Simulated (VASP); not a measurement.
# PbSe (Cmcm) in VASP: a series of runs

The runs below take PbSe through single point, with LDA.

Everything below comes from runs of VASP 6.6.1. Logs are shortened: lines on timing, memory, paths and dates and some standing lists are left out, and cuts for length are marked.

### Step 1. The cell of the first run

Symmetry: Cmcm, No. 63, orthorhombic system. The conventional cell has a = 4.197 Å, b = 11.653 Å, c = 4.369 Å, α = 90.00°, β = 90.00°, γ = 90.00°. Pb (site symmetry m2m) has 7 Se at 2.80 to 3.68 Å and 2 Pb at 3.67 Å within 3.7 Å. Within 3.7 Å of Se (site symmetry m2m) lie 7 Pb at 2.80 to 3.68 Å.

### Step 2. Single point, LDA

Contents of INCAR:

```
  PREC = Accurate
  ENCUT = 520
  EDIFF = 1E-6
  ISMEAR = 0
  SIGMA = 0.02
  LREAL = F
  LASPH = T
  NELM = 80
  ALGO = Normal
  ISIF = 2
  LWAVE = F
  LCHARG = T
  LELF = T
  LVHAR = T
  NBANDS = 28
```

Contents of KPOINTS:

```
regular mesh
0
Gamma
  8 8 6
```

Contents of POSCAR:

```
PbSe
1.0
    2.0985589122     -5.8265026857      0.0000000000
    2.0985589122      5.8265026857      0.0000000000
    0.0000000000      0.0000000000      4.3688956415
Pb Se
2 2
Direct
    0.6263835930      0.3736164070      0.7500000000
    0.3736164070      0.6263835930      0.2500000000
    0.8665324634      0.1334675366      0.7500000000
    0.1334675366      0.8665324634      0.2500000000
```

Potentials or basis: VASP PAW LDA potentials, release 64 (Pb_d, Se).

On the command line:

```sh
cat potpaw_LDA.64/Pb_d/POTCAR potpaw_LDA.64/Se/POTCAR > POTCAR
mpirun -np 1 vasp_std > vasp.out
```

OUTCAR:

```text
PREC = Accurate
   ENCUT = 520
   EDIFF = 1E-6
   ISMEAR = 0
   LREAL = F
   LASPH = T
   NELM = 80
   ISIF = 2

 ion  position               nearest neighbor table
   1  0.626  0.374  0.750-   3 2.80   4 3.03   4 3.03   4 3.03   4 3.03   2 3.67   2 3.67
   2  0.374  0.626  0.250-   4 2.80   3 3.03   3 3.03   3 3.03   3 3.03   1 3.67   1 3.67
   3  0.867  0.133  0.750-   1 2.80   2 3.03   2 3.03   2 3.03   2 3.03
   4  0.133  0.867  0.250-   2 2.80   1 3.03   1 3.03   1 3.03   1 3.03

  LATTYP: Found a base centered orthorhombic cell.
 ALAT       =     4.1971178244
 B/A-ratio  =     2.7764303646
 C/A-ratio  =     1.0409275661

  Lattice vectors:

 A1 = (   2.0985589122,  -5.8265026857,   0.0000000000)
 A2 = (   2.0985589122,   5.8265026857,   0.0000000000)
 A3 = (   0.0000000000,   0.0000000000,   4.3688956415)

Analysis of symmetry for initial positions (statically):
=====================================================================
 Subroutine PRICEL returns:
 Original cell was already a primitive cell.

 Routine SETGRP: Setting up the symmetry group for a
 base centered orthorhombic supercell.

 Subroutine GETGRP returns: Found  8 space group operations
 (whereof  4 operations were pure point group operations)
 out of a pool of  8 trial point group operations.

The static configuration has the point symmetry C_2h.
 The point group associated with its full space group is D_2h.

Analysis of symmetry for dynamics (positions and initial velocities):
=====================================================================
 Subroutine PRICEL returns:
 Original cell was already a primitive cell.

 Routine SETGRP: Setting up the symmetry group for a
 base centered orthorhombic supercell.

 Subroutine GETGRP returns: Found  8 space group operations
 (whereof  4 operations were pure point group operations)
 out of a pool of  8 trial point group operations.

The dynamic configuration has the point symmetry C_2h.
 The point group associated with its full space group is D_2h.

 Subroutine INISYM returns: Found  8 space group operations
 (whereof  4 operations are pure point group operations),
 and found     1 'primitive' translations

----------------------------------------------------------------------------------------

                                     Primitive cell

  volume of cell :     106.8392

  direct lattice vectors                    reciprocal lattice vectors
     2.098558912 -5.826502686  0.000000000     0.238258739 -0.085814772  0.000000000
     2.098558912  5.826502686  0.000000000     0.238258739  0.085814772  0.000000000
     0.000000000  0.000000000  4.368895641     0.000000000  0.000000000  0.228890796

  length of vectors
     6.192905865  6.192905865  4.368895641     0.253241785  0.253241785  0.228890796

  position of ions in fractional coordinates (direct lattice)
     0.626383593  0.373616407  0.750000000
     0.373616407  0.626383593  0.250000000
     0.866532463  0.133467537  0.750000000
     0.133467537  0.866532463  0.250000000

  ion indices of the primitive-cell ions
   primitive index   ion index
                 1           1
                 2           2
                 3           3
                 4           4

----------------------------------------------------------------------------------------

 KPOINTS: regular mesh

Automatic generation of k-mesh.
 Grid dimensions read from file:
 generate k-points for:    8    8    6

 Generating k-lattice:

  Cartesian coordinates                     Fractional coordinates (reciprocal lattice)
     0.029782342 -0.010726847  0.000000000     0.125000000 -0.000000000  0.000000000
     0.029782342  0.010726847  0.000000000    -0.000000000  0.125000000  0.000000000
     0.000000000  0.000000000  0.038148466     0.000000000  0.000000000  0.166666667

  Length of vectors
     0.031655223  0.031655223  0.038148466

  Shift w.r.t. Gamma in fractional coordinates (k-lattice)
     0.000000000  0.000000000  0.000000000

 Subroutine IBZKPT returns following result:
 ===========================================

 Found     84 irreducible k-points:

 Following reciprocal coordinates:
            Coordinates               Weight
  0.000000  0.000000  0.000000      1.000000
  0.125000  0.000000  0.000000      4.000000
  0.250000  0.000000  0.000000      4.000000
  0.375000  0.000000  0.000000      4.000000
  0.500000  0.000000  0.000000      2.000000
  0.125000  0.125000  0.000000      2.000000
[... 16 lines left out ...]
  0.125000  0.000000  0.166667      8.000000
  0.250000  0.000000  0.166667      8.000000
 [... further k-points ...]
   k-points           NKPTS =     84   k-points in BZ     NKDIM =     84   number of bands    NBANDS=     28
   number of dos      NEDOS =    301   number of ions     NIONS =      4
   total plane-waves  NPLWV =  73728
   dimension x,y,z NGX =    48 NGY =   48 NGZ =   32
   dimension x,y,z NGXF=    96 NGYF=   96 NGZF=   64
   ions per type =               2   2
   NGX,Y,Z   is equivalent  to a cutoff of  12.89, 12.89, 12.18 a.u.
   NGXF,Y,Z  is equivalent  to a cutoff of  25.77, 25.77, 24.35 a.u.
 SYSTEM =  unknown system
   PREC   = accura    normal or accurate (medium, high low for compatibility)
   ISTART =      0    job   : 0-new  1-cont  2-samecut
   ICHARG =      2    charge: 1-file 2-atom 10-const
   ISPIN  =      1    spin polarized calculation?
   LNONCOLLINEAR =      F non collinear calculations
   LSORBIT =      F    spin-orbit coupling
   LASPH  =      T    aspherical Exc in radial PAW
   ENCUT  =  520.0 eV  38.22 Ry    6.18 a.u.  11.51 11.51  8.12*2*pi/ulx,y,z
   NELM   =     80;   NELMIN=  2; NELMDL= -5     # of ELM steps
   EDIFF  = 0.1E-05   stopping-criterion for ELM
   LREAL  =      F    real-space projection
   EDIFFG = 0.1E-04   stopping-criterion for IOM
   NSW    =      0    number of steps for IOM
   IBRION =     -1    ionic relax: 0-MD 1-quasi-New 2-CG
   NFREE  =      0    steps in history (QN), initial steepest desc. (CG)
   ISIF   =      2    stress and relaxation
   ISYM   =      2    0-nonsym 1-usesym 2-fastsym
   POTIM  = 0.5000    time-step for ionic-motion
   TEBEG  =    0.0;   TEEND  =   0.0 temperature during run
   PSTRESS=    0.0 pullay stress
   NELECT =      40.0000    total number of electrons
   NUPDOWN=      -1.0000    fix difference up-down
   EMIN   =  10.00;   EMAX   =-10.00  energy-range for DOS
   EFERMI =   0.00;   METHOD = LEGACY
   ISMEAR =     0;   SIGMA  =   0.02  broadening in eV -4-tet -1-fermi 0-gaus
   EFERMI_NEDOS =   21; number of points for ismear=-14 and -15
   IALGO  =     38    algorithm
   IMIX   =      4    mixing-type and parameters
     AMIX     =   0.40;   BMIX     =  1.00
     AMIX_MAG =   1.60;   BMIX_MAG =  1.00
  volume/ion in A,a.u.               =      26.71       180.25
  Fermi-wavevector in a.u.,A,eV,Ry     =   1.179916  2.229719 18.942068  1.392203
  Thomas-Fermi vector in A             =   2.316218
   LORBIT       =      0    0 simple, 1 ext, 2 COOP (PROOUT), +10 PAW based schemes
   GGA     = CA    functional components
   LHFCALC =     F    Hartree Fock is set to
   AEXX    =    0.0000 exact exchange contribution
   IVDW    =     0    specifies the selected vdW correction
   LEPSILON=     F    determine dielectric tensor
   LRPA    =     F    only Hartree local field effects (RPA)
 non-spin polarized calculation
 Gauss-broadening in eV      SIGMA  =   0.02
  energy-cutoff  :      520.00
  volume of cell :      106.84
 maximum number of plane-waves:      2906
 NGX is ok and might be reduce to    48
   NGX = 23   NGY = 23   NGZ = 17

 number of electron      39.9999998 magnetization

 Free energy of the ion-electron system (eV)
  ---------------------------------------------------
  ext. energy  EPLUGINS =         0.00000000
  ---------------------------------------------------
  free energy    TOTEN  =       -18.74523460 eV

  energy without entropy =      -18.74523460  energy(sigma->0) =      -18.74523460

 E-fermi :   5.3140     XC(G=0): -10.2066

 val. band max:        5.2217574149   @ k =   0.2500   0.1250   0.0000
 cond. band min:       6.0223860373   @ k =   0.3750   0.3750   0.0000
 fundamental gap:      0.8006286224
 Fermi energy:         5.3140094138

 k-point     1 :       0.0000    0.0000    0.0000
  band No.  band energies     occupation
      1     -11.3779      2.00000
      2     -11.2669      2.00000
      3     -11.2579      2.00000
      4     -11.2300      2.00000
      5     -11.2090      2.00000
      6     -11.2084      2.00000
[... 20 lines left out ...]
     27      11.0158      0.00000
     28      11.8625      0.00000

 k-point     2 :       0.1250    0.0000    0.0000
  band No.  band energies     occupation
      1     -11.3668      2.00000
      2     -11.2652      2.00000
      3     -11.2535      2.00000
      4     -11.2224      2.00000
      5     -11.2167      2.00000
      6     -11.2097      2.00000
[... 20 lines left out ...]
     27      11.2129      0.00000
     28      12.0153      0.00000

 k-point     3 :       0.2500    0.0000    0.0000
  band No.  band energies     occupation
      1     -11.3385      2.00000
      2     -11.2620      2.00000
      3     -11.2460      2.00000
      4     -11.2317      2.00000
      5     -11.2151      2.00000
      6     -11.2105      2.00000
[... 20 lines left out ...]
     27      11.8454      0.00000
     28      12.4708      0.00000

 k-point     4 :       0.3750    0.0000    0.0000
  band No.  band energies     occupation
      1     -11.3043      2.00000
      2     -11.2604      2.00000
      3     -11.2484      2.00000
      4     -11.2468      2.00000
      5     -11.2181      2.00000
      6     -11.2170      2.00000
[... 20 lines left out ...]
     27      13.0857      0.00000
     28      13.2002      0.00000

 k-point     5 :       0.5000    0.0000    0.0000
  band No.  band energies     occupation
      1     -11.2822      2.00000
      2     -11.2596      2.00000
      3     -11.2592      2.00000
      4     -11.2541      2.00000
      5     -11.2210      2.00000
      6     -11.2181      2.00000
[... 20 lines left out ...]
     27      13.2947      0.00000
     28      13.8349      0.00000

 k-point     6 :       0.1250    0.1250    0.0000
  band No.  band energies     occupation
      1     -11.3419      2.00000
      2     -11.2654      2.00000
      3     -11.2436      2.00000
      4     -11.2235      2.00000
      5     -11.2231      2.00000
      6     -11.2089      2.00000
[... 463 lines left out ...]
      5     -11.2252      2.00000
      6     -11.2143      2.00000
[... 20 lines left out ...]
     27      11.6592      0.00000
     28      12.4236      0.00000

 k-point    22 :       0.0000    0.0000    0.1667
  band No.  band energies     occupation
      1     -11.3592      2.00000
      2     -11.2631      2.00000
      3     -11.2593      2.00000
      4     -11.2221      2.00000
      5     -11.2220      2.00000
      6     -11.2214      2.00000
[... 20 lines left out ...]
     27      10.8103      0.00000
     28      12.9393      0.00000

 k-point    23 :       0.1250    0.0000    0.1667
  band No.  band energies     occupation
      1     -11.3519      2.00000
      2     -11.2628      2.00000
      3     -11.2548      2.00000
      4     -11.2305      2.00000
      5     -11.2249      2.00000
      6     -11.2122      2.00000
[... 20 lines left out ...]
     27      11.5251      0.00000
     28      12.9026      0.00000

 k-point    24 :       0.2500    0.0000    0.1667
  band No.  band energies     occupation
      1     -11.3342      2.00000
      2     -11.2639      2.00000
      3     -11.2578      2.00000
      4     -11.2354      2.00000
      5     -11.2283      2.00000
      6     -11.1982      2.00000
[... 20 lines left out ...]
     27      12.3584      0.00000
     28      12.8465      0.00000

 [... further k-points ...]

------------------------ aborting loop because EDIFF is reached ----------------------------------------

  FORCE on cell =-STRESS in cart. coord.  units (eV):
  Direction    XX          YY          ZZ          XY          YZ          ZX
  --------------------------------------------------------------------------------------
  -------------------------------------------------------------------------------------
  Total        0.0738474      0.1081747      0.0587316      0.0000000      0.0000000      0.0000000
  in kB        1.1074272      1.6222037      0.8807476      0.0000000      0.0000000      0.0000000
  external PRESSURE =       1.2034595 kB  Pullay stress =       0.0000000 kB

 VOLUME and BASIS-vectors are now :
 -----------------------------------------------------------------------------
  energy-cutoff  :      520.00
  volume of cell :      106.84
      direct lattice vectors                 reciprocal lattice vectors
     2.098558912 -5.826502686  0.000000000     0.238258739 -0.085814772  0.000000000
     2.098558912  5.826502686  0.000000000     0.238258739  0.085814772  0.000000000
     0.000000000  0.000000000  4.368895641     0.000000000  0.000000000  0.228890796

 POSITION                                       TOTAL-FORCE (eV/Angst)
 -----------------------------------------------------------------------------------
      2.09856     -1.47275      3.27667         0.000000      0.027317     -0.000000
      2.09856      1.47275      1.09222         0.000000     -0.027317      0.000000
      2.09856     -4.27120      3.27667         0.000000     -0.015875     -0.000000
      2.09856      4.27120      1.09222         0.000000      0.015875     -0.000000
 -----------------------------------------------------------------------------------
    total drift:                                0.000000     -0.000000      0.000000

  FREE ENERGIE OF THE ION-ELECTRON SYSTEM (eV)
  ---------------------------------------------------
  free  energy   TOTEN  =       -18.7452346042 eV

  energy  without entropy=      -18.7452346042  energy(sigma->0) =      -18.74523460
```

Wall time 3.3 min (1 thread of Intel Xeon Platinum 8259CL at 2.50GHz (Skylake/Cascade Lake), shared host); peak memory 0.36 GiB.

Results:

```
Free energy            : -18.7452 eV
Pressure               : 0.1 GPa
Largest force          : 0.027 eV/Å
Band gap on the k mesh : 0.80 eV, indirect (least direct gap 0.94 eV)
```

Forces in eV/Å, atoms in the order of the input:
```
Pb   0.000  0.027  0.000
Pb   0.000 -0.027  0.000
Se   0.000 -0.016  0.000
Se   0.000  0.016  0.000
```

Levels at points of the mesh, in eV from the valence-band top:
| k point | band 17 | band 18 | band 19 | band 20 | band 21 | band 22 | band 23 | band 24 |
| --- | --- | --- | --- | --- | --- | --- | --- | --- |
| (0.00, 0.00, 0.00) | -2.36 | -1.98 | -1.53 | -0.64 | 4.18 | 4.27 | 4.76 | 5.25 |
| (0.50, 0.00, 0.00) | -1.52 | -1.08 | -0.66 | -0.30 | 1.36 | 1.42 | 1.42 | 2.64 |
| (0.50, 0.50, 0.00) | -2.34 | -1.55 | -1.27 | -0.86 | 1.00 | 4.10 | 4.17 | 4.40 |
| (0.00, 0.00, 0.50) | -1.06 | -1.06 | 0.00 | 0.00 | 1.27 | 1.27 | 2.11 | 2.11 |
| (0.50, 0.00, 0.50) | -3.67 | -3.67 | -1.38 | -1.38 | 2.93 | 2.93 | 5.68 | 5.68 |
| (0.50, 0.50, 0.50) | -0.96 | -0.96 | -0.61 | -0.61 | 1.22 | 1.22 | 2.78 | 2.78 |

Caveat: spin-orbit coupling is left out, which moves the levels of the heavy elements.

### Step 3. Single point, LDA

Contents of INCAR:

```
  PREC = Accurate
  ENCUT = 520
  EDIFF = 1E-6
  ISMEAR = 0
  SIGMA = 0.01
  LREAL = F
  LASPH = T
  NELM = 60
  ALGO = Normal
  ISIF = 2
  LWAVE = F
  LCHARG = F
  NBANDS = 28
```

KPOINTS is that of step 2.

Contents of POSCAR:

```
PbSe
1.0
    2.0980527452     -5.8268473988      0.0000000000
    2.0980527452      5.8268473988      0.0000000000
    0.0000000000      0.0000000000      4.3681579262
Pb Se
2 2
Direct
    0.6263483538      0.3736516462      0.7500000000
    0.3736516462      0.6263483538      0.2500000000
    0.8665900195      0.1334099805      0.7500000000
    0.1334099805      0.8665900195      0.2500000000
```

Potentials or basis: VASP PAW LDA potentials, release 64 (Pb_d, Se).

On the command line:

```sh
cat potpaw_LDA.64/Pb_d/POTCAR potpaw_LDA.64/Se/POTCAR > POTCAR
mpirun -np 1 vasp_std > vasp.out
```

It took 3.2 min on 1 thread of Intel Xeon Platinum 8259CL at 2.50GHz (Skylake/Cascade Lake), shared host; peak memory 0.35 GiB.

It converged, with:

```yaml
Free_energy: -18.7452 eV
Pressure: 0.1 GPa
Largest_force: 0.023 eV/Å
Band_gap_on_the_k_mesh: 0.80 eV, indirect (least direct gap 0.94 eV)
```

Forces on the atoms (eV/Å):
```
Pb   0.000  0.023  0.000
Pb   0.000 -0.023  0.000
Se   0.000 -0.011  0.000
Se   0.000  0.011  0.000
```

Levels at points of the mesh, in eV from the valence-band top:
```tsv
k point	band 18	band 19	band 20	band 21	band 22	band 23
(0.00, 0.00, 0.00)	-1.99	-1.53	-0.65	4.17	4.27	4.76
(0.50, 0.00, 0.00)	-1.08	-0.66	-0.30	1.36	1.42	1.42
(0.50, 0.50, 0.00)	-1.55	-1.28	-0.87	1.00	4.09	4.17
(0.00, 0.00, 0.50)	-1.06	0.00	0.00	1.27	1.27	2.11
(0.50, 0.00, 0.50)	-3.68	-1.39	-1.39	2.93	2.93	5.69
(0.50, 0.50, 0.50)	-0.96	-0.61	-0.61	1.22	1.22	2.78
```

Caveat: spin-orbit coupling is left out, which moves the levels of the heavy elements. A k mesh can miss the band edges.
